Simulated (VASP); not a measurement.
# SnS2 (Berndtite-2T): structure and properties in VASP, part 2 of 5

What structure and properties does PBE + D3(BJ) give SnS2 (Berndtite-2T), and how near are they to the measured ones? The start is a cell from a database of measured crystal structures.

VASP 6.6.1; PBE with D3(BJ); plane waves and PAW (Sn_d, S).

So far, gap on the k-mesh (eV): step 2 (full relaxation (PBE + D3(BJ))) 1.33. The relaxed cell has a = 3.666, c = 5.807 Å (conventional setting).

The database entry behind the starting cell differs from later determinations by our own check (c about 0.5 % short), so it need not match the best structure at ambient conditions.

## (3) Density, ELF and potential (PBE + D3(BJ))

A single point on the relaxed cell gives a clean self-consistent state, with density, ELF and potential written out.

Input file INCAR:

```
SYSTEM = SnS2
PREC = Accurate
ENCUT = 400
EDIFF = 1E-06
NELM = 100
ISMEAR = 0
SIGMA = 0.05
LREAL = .FALSE.
ALGO = Normal
GGA = PE
IVDW = 12
NBANDS = 19
LORBIT = 11
LWAVE = .FALSE.
LCHARG = .TRUE.
ISIF = 2
LELF = .TRUE.
LVHAR = .TRUE.
```

Input file POSCAR:

```
SnS2
1.0
    3.6656858516      0.0000000000      0.0000000000
   -1.8328429258      3.1745770698      0.0000000000
    0.0000000000      0.0000000000      5.8070659401
Sn S
1 2
Direct
    0.0000000000      0.0000000000      0.0000000000
    0.3333333333      0.6666666667      0.2547193894
    0.6666666667      0.3333333333      0.7452806106
```

Input file KPOINTS:

```
Automatic mesh
0
Gamma
8 8 5
0 0 0
```

Potentials, in the order of the species: Sn_d and S (PBE family, release 64).

The run is started by

```console
$ mpirun -np 2 vasp_std
```

Log:

```text
[banner, memory and clock lines left out]
running    2 mpi-ranks, on    1 nodes
 distrk:  each k-point on    2 cores,    1 groups
 distr:  one band on    1 cores,    2 groups

 POSCAR found type information on POSCAR SnS
 POSCAR found :  2 types and       3 ions
 LDA part: xc-table for (Slater+PW92), standard interpolation
|                                                                             |
|           W    W    AA    RRRRR   N    N  II  N    N   GGGG   !!!           |
|           W    W   A  A   R    R  NN   N  II  NN   N  G    G  !!!           |
|           W    W  A    A  R    R  N N  N  II  N N  N  G       !!!           |
|           W WW W  AAAAAA  RRRRR   N  N N  II  N  N N  G  GGG   !            |
|           WW  WW  A    A  R   R   N   NN  II  N   NN  G    G                |
|           W    W  A    A  R    R  N    N  II  N    N   GGGG   !!!           |
|                                                                             |
|     The number of bands has been changed from the values supplied in        |
|     The orbitals not found in the WAVECAR file will be initialized with     |
|     random numbers, which is usually adequate. For correlated               |
|     calculations, however, you should redo the groundstate calculation.     |
|     I found NBANDS = 19. Now, NBANDS = 20.                                  |
|                                                                             |

 POSCAR, INCAR and KPOINTS ok, starting setup
 FFT: planning ... GRIDC
 FFT: planning ... GRID_SOFT
 FFT: planning ... GRID
 WAVECAR not read
 entering main loop
       N       E                     dE             d eps       ncg     rms          rms(c)
DAV:   1     0.191352532217E+03    0.19135E+03   -0.10800E+04  1652   0.130E+03
DAV:   2     0.716896517834E+01   -0.18418E+03   -0.17676E+03  1780   0.358E+02
DAV:   3    -0.129526896283E+02   -0.20122E+02   -0.19780E+02  1940   0.107E+02
DAV:   4    -0.136295425845E+02   -0.67685E+00   -0.67584E+00  1956   0.213E+01
DAV:   5    -0.136513773101E+02   -0.21835E-01   -0.21833E-01  2316   0.372E+00    0.865E+00
DAV:   6    -0.131722468578E+02    0.47913E+00   -0.98096E-01  2424   0.105E+01    0.621E+00
DAV:   7    -0.131480101148E+02    0.24237E-01   -0.28102E-01  1952   0.324E+00    0.206E+00
DAV:   8    -0.131474132508E+02    0.59686E-03   -0.25789E-02  2192   0.154E+00    0.618E-01
DAV:   9    -0.131477969753E+02   -0.38372E-03   -0.27019E-03  1896   0.388E-01    0.159E-01
DAV:  10    -0.131477989904E+02   -0.20151E-05   -0.35298E-04  2064   0.123E-01    0.649E-02
DAV:  11    -0.131478520254E+02   -0.53035E-04   -0.75010E-05  1828   0.521E-02    0.209E-02
DAV:  12    -0.131478521967E+02   -0.17138E-06   -0.32826E-06  2084   0.123E-02
   1 F= -.14134257E+02 E0= -.14134257E+02  d E =-.290996E-14
```

Run time: 17 s. Hardware: 2 MPI ranks of AMD EPYC 7R43, shared host; peak memory 0.24 GiB; 33 s of CPU time.

Parts of OUTCAR (step 3):

```text
  LATTYP: Found a hexagonal cell.
 ALAT       =     3.6656858516
 C/A-ratio  =     1.5841690137

The static configuration has the point symmetry D_3d.

 Found     40 irreducible k-points:

   k-points           NKPTS =     40   k-points in BZ     NKDIM =     40   number of bands    NBANDS=     20

   ENCUT  =  400.0 eV  29.40 Ry    5.42 a.u.   5.98  5.98  9.47*2*pi/ulx,y,z

   NELECT =      26.0000    total number of electrons

 E-fermi :   5.1006

 k-point     1 :       0.0000    0.0000    0.0000
  band No.  band energies     occupation
    ...
      9       4.1318      2.00000
     10       4.1318      2.00000
     11       4.3691      2.00000
     12       4.3691      2.00000
     13       4.8522      2.00000
     14       6.5944      0.00000
     15       8.3883      0.00000
     16      10.1824      0.00000
     17      10.1824      0.00000
     18      13.8169      0.00000
    ...

 k-point     2 :       0.1250    0.0000    0.0000
  band No.  band energies     occupation
    ...
      9       2.8352      2.00000
     10       3.5961      2.00000
     11       3.7623      2.00000
     12       4.6022      2.00000
     13       4.8418      2.00000
     14       7.3891      0.00000
     15       9.0752      0.00000
     16       9.9278      0.00000
     17      10.4668      0.00000
     18      13.1240      0.00000
    ...

 Edisp (eV)   -0.98640

  Total       0.02727     0.02727    -0.01921     0.00000     0.00000    -0.00000
  in kB       0.64662     0.64662    -0.45539     0.00000     0.00000    -0.00000
  external pressure =        0.28 kB  Pullay stress =        0.00 kB

  energy-cutoff  :      400.00
  volume of cell :       67.58
      direct lattice vectors                 reciprocal lattice vectors
     3.665685852  0.000000000  0.000000000     0.272800245  0.157501295  0.000000000
    -1.832842926  3.174577070  0.000000000     0.000000000  0.315002590  0.000000000
     0.000000000  0.000000000  5.807065940     0.000000000  0.000000000  0.172204003

 POSITION                                       TOTAL-FORCE (eV/Angst)
 -----------------------------------------------------------------------------------
      0.00000      0.00000      0.00000        -0.000000      0.000000      0.000000
     -0.00000      2.11638      1.47917         0.000000     -0.000000     -0.003860
      1.83284      1.05819      4.32789        -0.000000      0.000000      0.003860
 -----------------------------------------------------------------------------------
    total drift:                               -0.000000      0.000000      0.000000

  FREE ENERGIE OF THE ION-ELECTRON SYSTEM (eV)
  ---------------------------------------------------
  free  energy   TOTEN  =       -14.1342566584 eV

  energy  without entropy=      -14.1342566584  energy(sigma->0) =      -14.13425666

 total charge
# of ion       s       p       d       tot
------------------------------------------
    1        1.023   1.031  10.139  12.193
    2        1.367   2.332   0.000   3.699
    3        1.367   2.332   0.000   3.699
--------------------------------------------------
tot          3.757   5.695  10.139  19.591

[... 3 parts as in an earlier step ...]

[... 6 further parts left out ...]
```

This step gave:

```
SCF cycles                     : 12
bands                          : 20
Fermi energy                   : 5.101 eV
pressure                       : 0.02793 GPa
least direct gap on the k-mesh : 1.742 eV
```

Valence electrons inside each PAW sphere by angular momentum. Sphere charges, by row:

```csv
atom,s (e),p (e),d (e),tot (e)
Sn1,1.023,1.031,10.14,12.19
S2,1.367,2.332,0,3.699
S3,1.367,2.332,0,3.699
```

Valence density in the ac plane at fractional y = 0.000, with atoms of Sn within 0.2 Å of it. It is the smooth field of the valence electrons, not physical close to the nuclei.

Ten steps, logarithmic in the rise over the least value, from '_' (0 e/Å³) to '@' (12 e/Å³), each cell a mean:
```
@@@@##==::::......::--++##@@
%%##**--::::....::::::==**##
**++==--::::::::::::::--==++
--::::::::::::::::::::::::--
......::::::::--::::::......
........::::::--::::::......
______....::::::::::....____
________....::::::....______
__________..........________
____________________________
____________________________
____________________________
__________........__________
________..............______
______....::::::::::....____
__......::::::::::::......__
........::::::--::::::......
::::::::::::::::::::::::::::
++==--::::::::::::::::----==
####++--::::::::::::::==**##
@@%%##==::::......::--++##@@
@@@@##++--::......::--**%%@@
```
Columns run along a (3.7 Å), rows up along c (5.8 Å). Atoms in or near the plane, at fractional coordinates: Sn at (0.00, 0.00).

ELF in the ac plane at fractional y = 0.000, with atoms of Sn within 0.2 Å of it. It is the smooth field of the valence electrons, not physical close to the nuclei.

Ten even steps from '_' (0.00) to '@' (0.76), each cell a mean:
```
____::==----::::::--====..__
..::--==--==========--==--..
--========********++========
------==**%%%%%%%%##**------
::::--++##%%@@@@@@%%**==::::
....::==##@@@@@@@@%%**--::..
____..--**%%@@@@@@%%**--..__
____..::++##@@@@%%##++::____
______..--==****++==::..____
________....::::::..________
____________________________
__________..........________
______..::==++++==--::______
______::++##%%%%%%**==..____
____..--**%%@@@@@@%%**::..__
....::==##@@@@@@@@%%**--....
::::--++##@@@@@@@@%%**==::::
------==**%%%%@@%%%%**==----
========++**######**========
..::====================--::
__..::==----::::::--====::__
--__..==--::....::::==--..__
```
Columns run along a (3.7 Å), rows up along c (5.8 Å). Atoms in or near the plane, at fractional coordinates: Sn at (0.00, 0.00).

Electrostatic potential energy in the ac plane at fractional y = 0.000, with atoms of Sn within 0.2 Å of it. With pseudopotentials it is smooth inside the atoms' cores, unlike the true potential.

Ten even steps from '_' (-90 eV) to '@' (6 eV), each cell a mean:
```
____::++%%@@@@@@@@@@%%==..__
__..==##%%@@@@@@@@@@%%**--..
==++**%%@@@@@@@@@@@@@@%%**==
##%%%%@@@@@@@@@@@@@@@@@@%%%%
@@@@@@@@@@@@@@@@@@@@@@@@@@@@
@@@@@@@@@@@@@@@@@@@@@@@@@@@@
@@@@@@@@@@@@@@@@@@@@@@@@@@@@
@@@@@@@@@@@@@@@@@@@@@@@@@@@@
@@@@@@@@@@@@@@@@@@@@@@@@@@@@
@@@@@@@@@@@@@@@@@@@@@@@@@@@@
@@@@@@@@@@@@@@@@@@@@@@@@@@@@
@@@@@@@@@@@@@@@@@@@@@@@@@@@@
@@@@@@@@@@@@@@@@@@@@@@@@@@@@
@@@@@@@@@@@@@@@@@@@@@@@@@@@@
@@@@@@@@@@@@@@@@@@@@@@@@@@@@
@@@@@@@@@@@@@@@@@@@@@@@@@@@@
@@@@@@@@@@@@@@@@@@@@@@@@@@@@
%%%%@@@@@@@@@@@@@@@@@@@@%%%%
++**##%%@@@@@@@@@@@@@@%%##**
..::==##@@@@@@@@@@@@%%**==::
____::**%%@@@@@@@@@@%%++..__
____..++%%@@@@@@@@@@##==____
```
Columns run along a (3.7 Å; values clipped at the 3rd and 97th percentile), rows up along c (5.8 Å). Atoms in or near the plane, at fractional coordinates: Sn at (0.00, 0.00).

In this run the pressure is 0.03 GPa, small enough to go on.

## (4) Bands along the symmetry lines (PBE + D3(BJ))

Levels along the symmetry lines show where the bands peak and cross; KPOINTS_OPT computes them in the converged potential.

Input file INCAR:

```
SYSTEM = SnS2
PREC = Accurate
ENCUT = 400
EDIFF = 1E-06
NELM = 100
ISMEAR = 0
SIGMA = 0.05
LREAL = .FALSE.
ALGO = Normal
GGA = PE
IVDW = 12
NBANDS = 26
LORBIT = 11
LWAVE = .FALSE.
LCHARG = .FALSE.
KPAR = 2
```

POSCAR is that of step 3.

KPOINTS is that of step 3.

Input file KPOINTS_OPT:

```
Line mode
16
Line-mode
Reciprocal
  0.00000000   0.00000000   0.00000000 GAMMA
  0.50000000   0.00000000   0.00000000 M

  0.50000000   0.00000000   0.00000000 M
  0.33333333   0.33333333   0.00000000 K

  0.33333333   0.33333333   0.00000000 K
  0.00000000   0.00000000   0.00000000 GAMMA

  0.00000000   0.00000000   0.00000000 GAMMA
  0.00000000   0.00000000   0.50000000 A

  0.00000000   0.00000000   0.50000000 A
  0.50000000   0.00000000   0.50000000 L

  0.50000000   0.00000000   0.50000000 L
  0.33333333   0.33333333   0.50000000 H

  0.33333333   0.33333333   0.50000000 H
  0.00000000   0.00000000   0.50000000 A

  0.50000000   0.00000000   0.50000000 L
  0.50000000   0.00000000   0.00000000 M

  0.33333333   0.33333333   0.00000000 K
  0.33333333   0.33333333   0.50000000 H
```

The run is started by

```console
$ mpirun -np 2 vasp_std
```

Log:

```text
[... set-up lines as in an earlier step ...]
 entering main loop
       N       E                     dE             d eps       ncg     rms          rms(c)
DAV:   1     0.192012324577E+03    0.19201E+03   -0.10077E+04  2268   0.101E+03
DAV:   2     0.995507370238E+01   -0.18206E+03   -0.16997E+03  2282   0.316E+02
DAV:   3    -0.128652596826E+02   -0.22820E+02   -0.22465E+02  2544   0.921E+01
DAV:   4    -0.136308012504E+02   -0.76554E+00   -0.76441E+00  2540   0.182E+01
DAV:   5    -0.136511987214E+02   -0.20397E-01   -0.20395E-01  2948   0.296E+00    0.866E+00
DAV:   6    -0.131729683334E+02    0.47823E+00   -0.80426E-01  3070   0.804E+00    0.612E+00
DAV:   7    -0.131478043214E+02    0.25164E-01   -0.23432E-01  2620   0.247E+00    0.212E+00
DAV:   8    -0.131474622748E+02    0.34205E-03   -0.22148E-02  2820   0.118E+00    0.561E-01
DAV:   9    -0.131478028122E+02   -0.34054E-03   -0.21591E-03  2372   0.301E-01    0.166E-01
DAV:  10    -0.131477994649E+02    0.33473E-05   -0.28024E-04  2688   0.892E-02    0.630E-02
DAV:  11    -0.131478526105E+02   -0.53146E-04   -0.66160E-05  2308   0.424E-02    0.187E-02
DAV:  12    -0.131478525158E+02    0.94731E-07   -0.28181E-06  2606   0.949E-03
   1 F= -.14134257E+02 E0= -.14134257E+02  d E =-.370171E-20
 Start KPOINTS_OPT (optional k-point list driver)
k-point batch [1-40\144]
       N       E                     dE             ncg
DAV:   1     0.156962587217E+04   -0.22540E+05     2302
DAV:   2    -0.564458911664E+04   -0.72142E+04     2226
DAV:   3    -0.657355864577E+04   -0.92897E+03     2568
DAV:   4    -0.660502764650E+04   -0.31469E+02     2572
DAV:   5    -0.660584462446E+04   -0.81698E+00     2878
DAV:   6    -0.660586739307E+04   -0.22769E-01     2636
DAV:   7    -0.660586876575E+04   -0.13727E-02     3228
DAV:   8    -0.660586877720E+04   -0.11446E-04     2296
DAV:   9    -0.660586877779E+04   -0.59157E-06     2086
[...]
k-point batch [121-144\144]
       N       E                     dE             ncg
DAV:   1     0.951408504798E+04   -0.19422E+05     1344
DAV:   2     0.512346519717E+04   -0.43906E+04     1388
DAV:   3     0.457029898838E+04   -0.55317E+03     1542
DAV:   4     0.455148526264E+04   -0.18814E+02     1536
DAV:   5     0.455096787978E+04   -0.51738E+00     1770
DAV:   6     0.455095535483E+04   -0.12525E-01     1566
DAV:   7     0.455095469100E+04   -0.66383E-03     1924
DAV:   8     0.455095468614E+04   -0.48564E-05     1330
DAV:   9     0.455095468581E+04   -0.33534E-06     1204
```

Wall time 64 s (2 MPI ranks); peak memory 0.36 GiB.

OUTCAR, selected parts (step 4):

```text
The static configuration has the point symmetry D_3d.

 Found     40 irreducible k-points:

   k-points           NKPTS =     40   k-points in BZ     NKDIM =     40   number of bands    NBANDS=     26

   NELECT =      26.0000    total number of electrons

 E-fermi :   5.1608

 k-point     1 :       0.0000    0.0000    0.0000
  band No.  band energies     occupation
    ...
      9       4.1318      2.00000
     10       4.1318      2.00000
     11       4.3692      2.00000
     12       4.3692      2.00000
     13       4.8523      2.00000
     14       6.5945      0.00000
     15       8.3883      0.00000
     16      10.1824      0.00000
     17      10.1824      0.00000
     18      13.8170      0.00000
    ...

 k-point     2 :       0.1250    0.0000    0.0000
  band No.  band energies     occupation
    ...
      9       2.8353      2.00000
     10       3.5962      2.00000
     11       3.7623      2.00000
     12       4.6023      2.00000
     13       4.8419      2.00000
     14       7.3891      0.00000
     15       9.0753      0.00000
     16       9.9278      0.00000
     17      10.4669      0.00000
     18      13.1240      0.00000
    ...

 Edisp (eV)   -0.98640

  Total       0.02666     0.02666    -0.01950     0.00000     0.00000     0.00000
  in kB       0.63198     0.63198    -0.46243     0.00000     0.00000     0.00000
  external pressure =        0.27 kB  Pullay stress =        0.00 kB

 POSITION                                       TOTAL-FORCE (eV/Angst)
 -----------------------------------------------------------------------------------
      0.00000      0.00000      0.00000         0.000000      0.000000      0.000000
     -0.00000      2.11638      1.47917        -0.000000      0.000000     -0.003649
      1.83284      1.05819      4.32789         0.000000     -0.000000      0.003649
 -----------------------------------------------------------------------------------
    total drift:                               -0.000000      0.000000      0.000000

  FREE ENERGIE OF THE ION-ELECTRON SYSTEM (eV)
  ---------------------------------------------------
  free  energy   TOTEN  =       -14.1342569775 eV

  energy  without entropy=      -14.1342569775  energy(sigma->0) =      -14.13425698

[... 8 parts as in an earlier step ...]

[... 5 further parts left out ...]
```

Spin-orbit coupling is off here; with elements this heavy it splits and shifts levels by tenths of an eV or more.

Numbers from this step:

```yaml
bands: 26
fermi_energy: 5.161 eV
pressure: 0.02672 GPa
least_gap_on_mesh_and_path: 1.285 eV
least_direct_gap_on_mesh_and_path: 1.742 eV
valence_top_at_k: 0.04444, 0.04444, 0
conduction_bottom_at_k: 0.5, 0, 0.3333
```

Electronic bands along the path, in eV, zero at the valence-band top; v1 is the highest filled band, c1 the lowest empty one:

```csv
point,v4,v3,v2,v1,c1,c2,c3,c4
Γ,-0.73,-0.50,-0.50,-0.01,1.73,3.52,5.32,5.32
0.47 of the way,-2.12,-1.87,-0.23,-0.20,2.55,4.51,5.95,6.00
M,-2.87,-2.63,-1.19,-0.37,1.63,4.35,5.79,5.91
0.47 of the way,-3.16,-2.80,-1.23,-1.20,1.91,5.52,5.88,6.59
K,-3.57,-3.23,-1.57,-1.57,1.79,6.85,6.85,7.56
0.47 of the way,-3.46,-1.47,-1.36,-0.29,2.52,5.72,5.74,6.34
Γ,-0.73,-0.50,-0.50,-0.01,1.73,3.52,5.32,5.32
0.53 of the way,-0.80,-0.80,-0.39,-0.39,2.53,3.57,5.14,5.14
A,-0.84,-0.84,-0.33,-0.33,2.97,3.60,5.02,5.02
0.47 of the way,-1.70,-1.64,-1.41,-0.51,2.25,4.99,6.15,6.19
L,-2.43,-1.85,-0.84,-0.79,1.37,4.57,5.42,6.36
0.47 of the way,-3.41,-2.59,-0.63,-0.47,2.14,5.01,5.87,6.04
H,-4.16,-3.67,-0.38,-0.38,2.92,5.20,5.20,6.88
0.47 of the way,-2.79,-1.97,-0.90,-0.82,2.56,5.23,6.23,6.27
A,-0.84,-0.84,-0.33,-0.33,2.97,3.60,5.02,5.02
jump to L,-2.43,-1.85,-0.84,-0.79,1.37,4.57,5.42,6.36
0.53 of the way,-2.55,-2.50,-0.84,-0.56,1.35,4.43,6.18,6.28
M,-2.87,-2.63,-1.19,-0.37,1.63,4.35,5.79,5.91
jump to K,-3.57,-3.23,-1.57,-1.57,1.79,6.85,6.85,7.56
0.47 of the way,-3.88,-3.43,-1.02,-1.02,2.27,6.05,6.05,7.28
H,-4.16,-3.67,-0.38,-0.38,2.92,5.20,5.20,6.88
```

Of the projections kept (Sn, S), the largest for each band there; the rest of the weight can lie on other orbitals:

```csv
point,v4,v3,v2,v1,c1,c2,c3,c4
Γ,S 0.81,S 0.91,S 0.91,S 0.92,S 0.55,Sn 0.68,Sn 0.82,Sn 0.82
M,S 0.78,S 0.69,S 0.87,S 0.91,S 0.52,Sn 0.64,Sn 0.54,Sn 0.70
K,S 0.68,S 0.63,S 0.92,S 0.92,S 0.54,S 0.61,S 0.61,Sn 0.55
Γ,S 0.81,S 0.91,S 0.91,S 0.92,S 0.55,Sn 0.68,Sn 0.82,Sn 0.82
A,S 0.83,S 0.83,S 0.90,S 0.90,S 0.58,Sn 0.70,Sn 0.87,Sn 0.87
L,S 0.67,S 0.75,S 0.89,S 0.92,S 0.52,S 0.61,Sn 0.79,Sn 0.79
```

The path lowers the gap by 0.05 eV against the mesh alone, so a band edge lies off the mesh.

(Part 2 of 5 ends here.)

[Lines on the potential files, build, host, timing and source positions are cut from VASP's logs without a mark.]

[Logs are printed without paths, hosts, clocks, repeated set-up lines and the standing remarks that a program may print on its own settings, such as how far it seeks lower states.]

[Hosts, paths, dates, database ids (printed as entryN), source tags and the programs' standing remarks are cut or masked in the printed files.]

[A measured line is paired with the nearest computed mode of its activity, which favours agreement.]

[In band tables of VASP the shares of atoms and orbitals are scaled to a sum of 1 inside the atoms' spheres.]
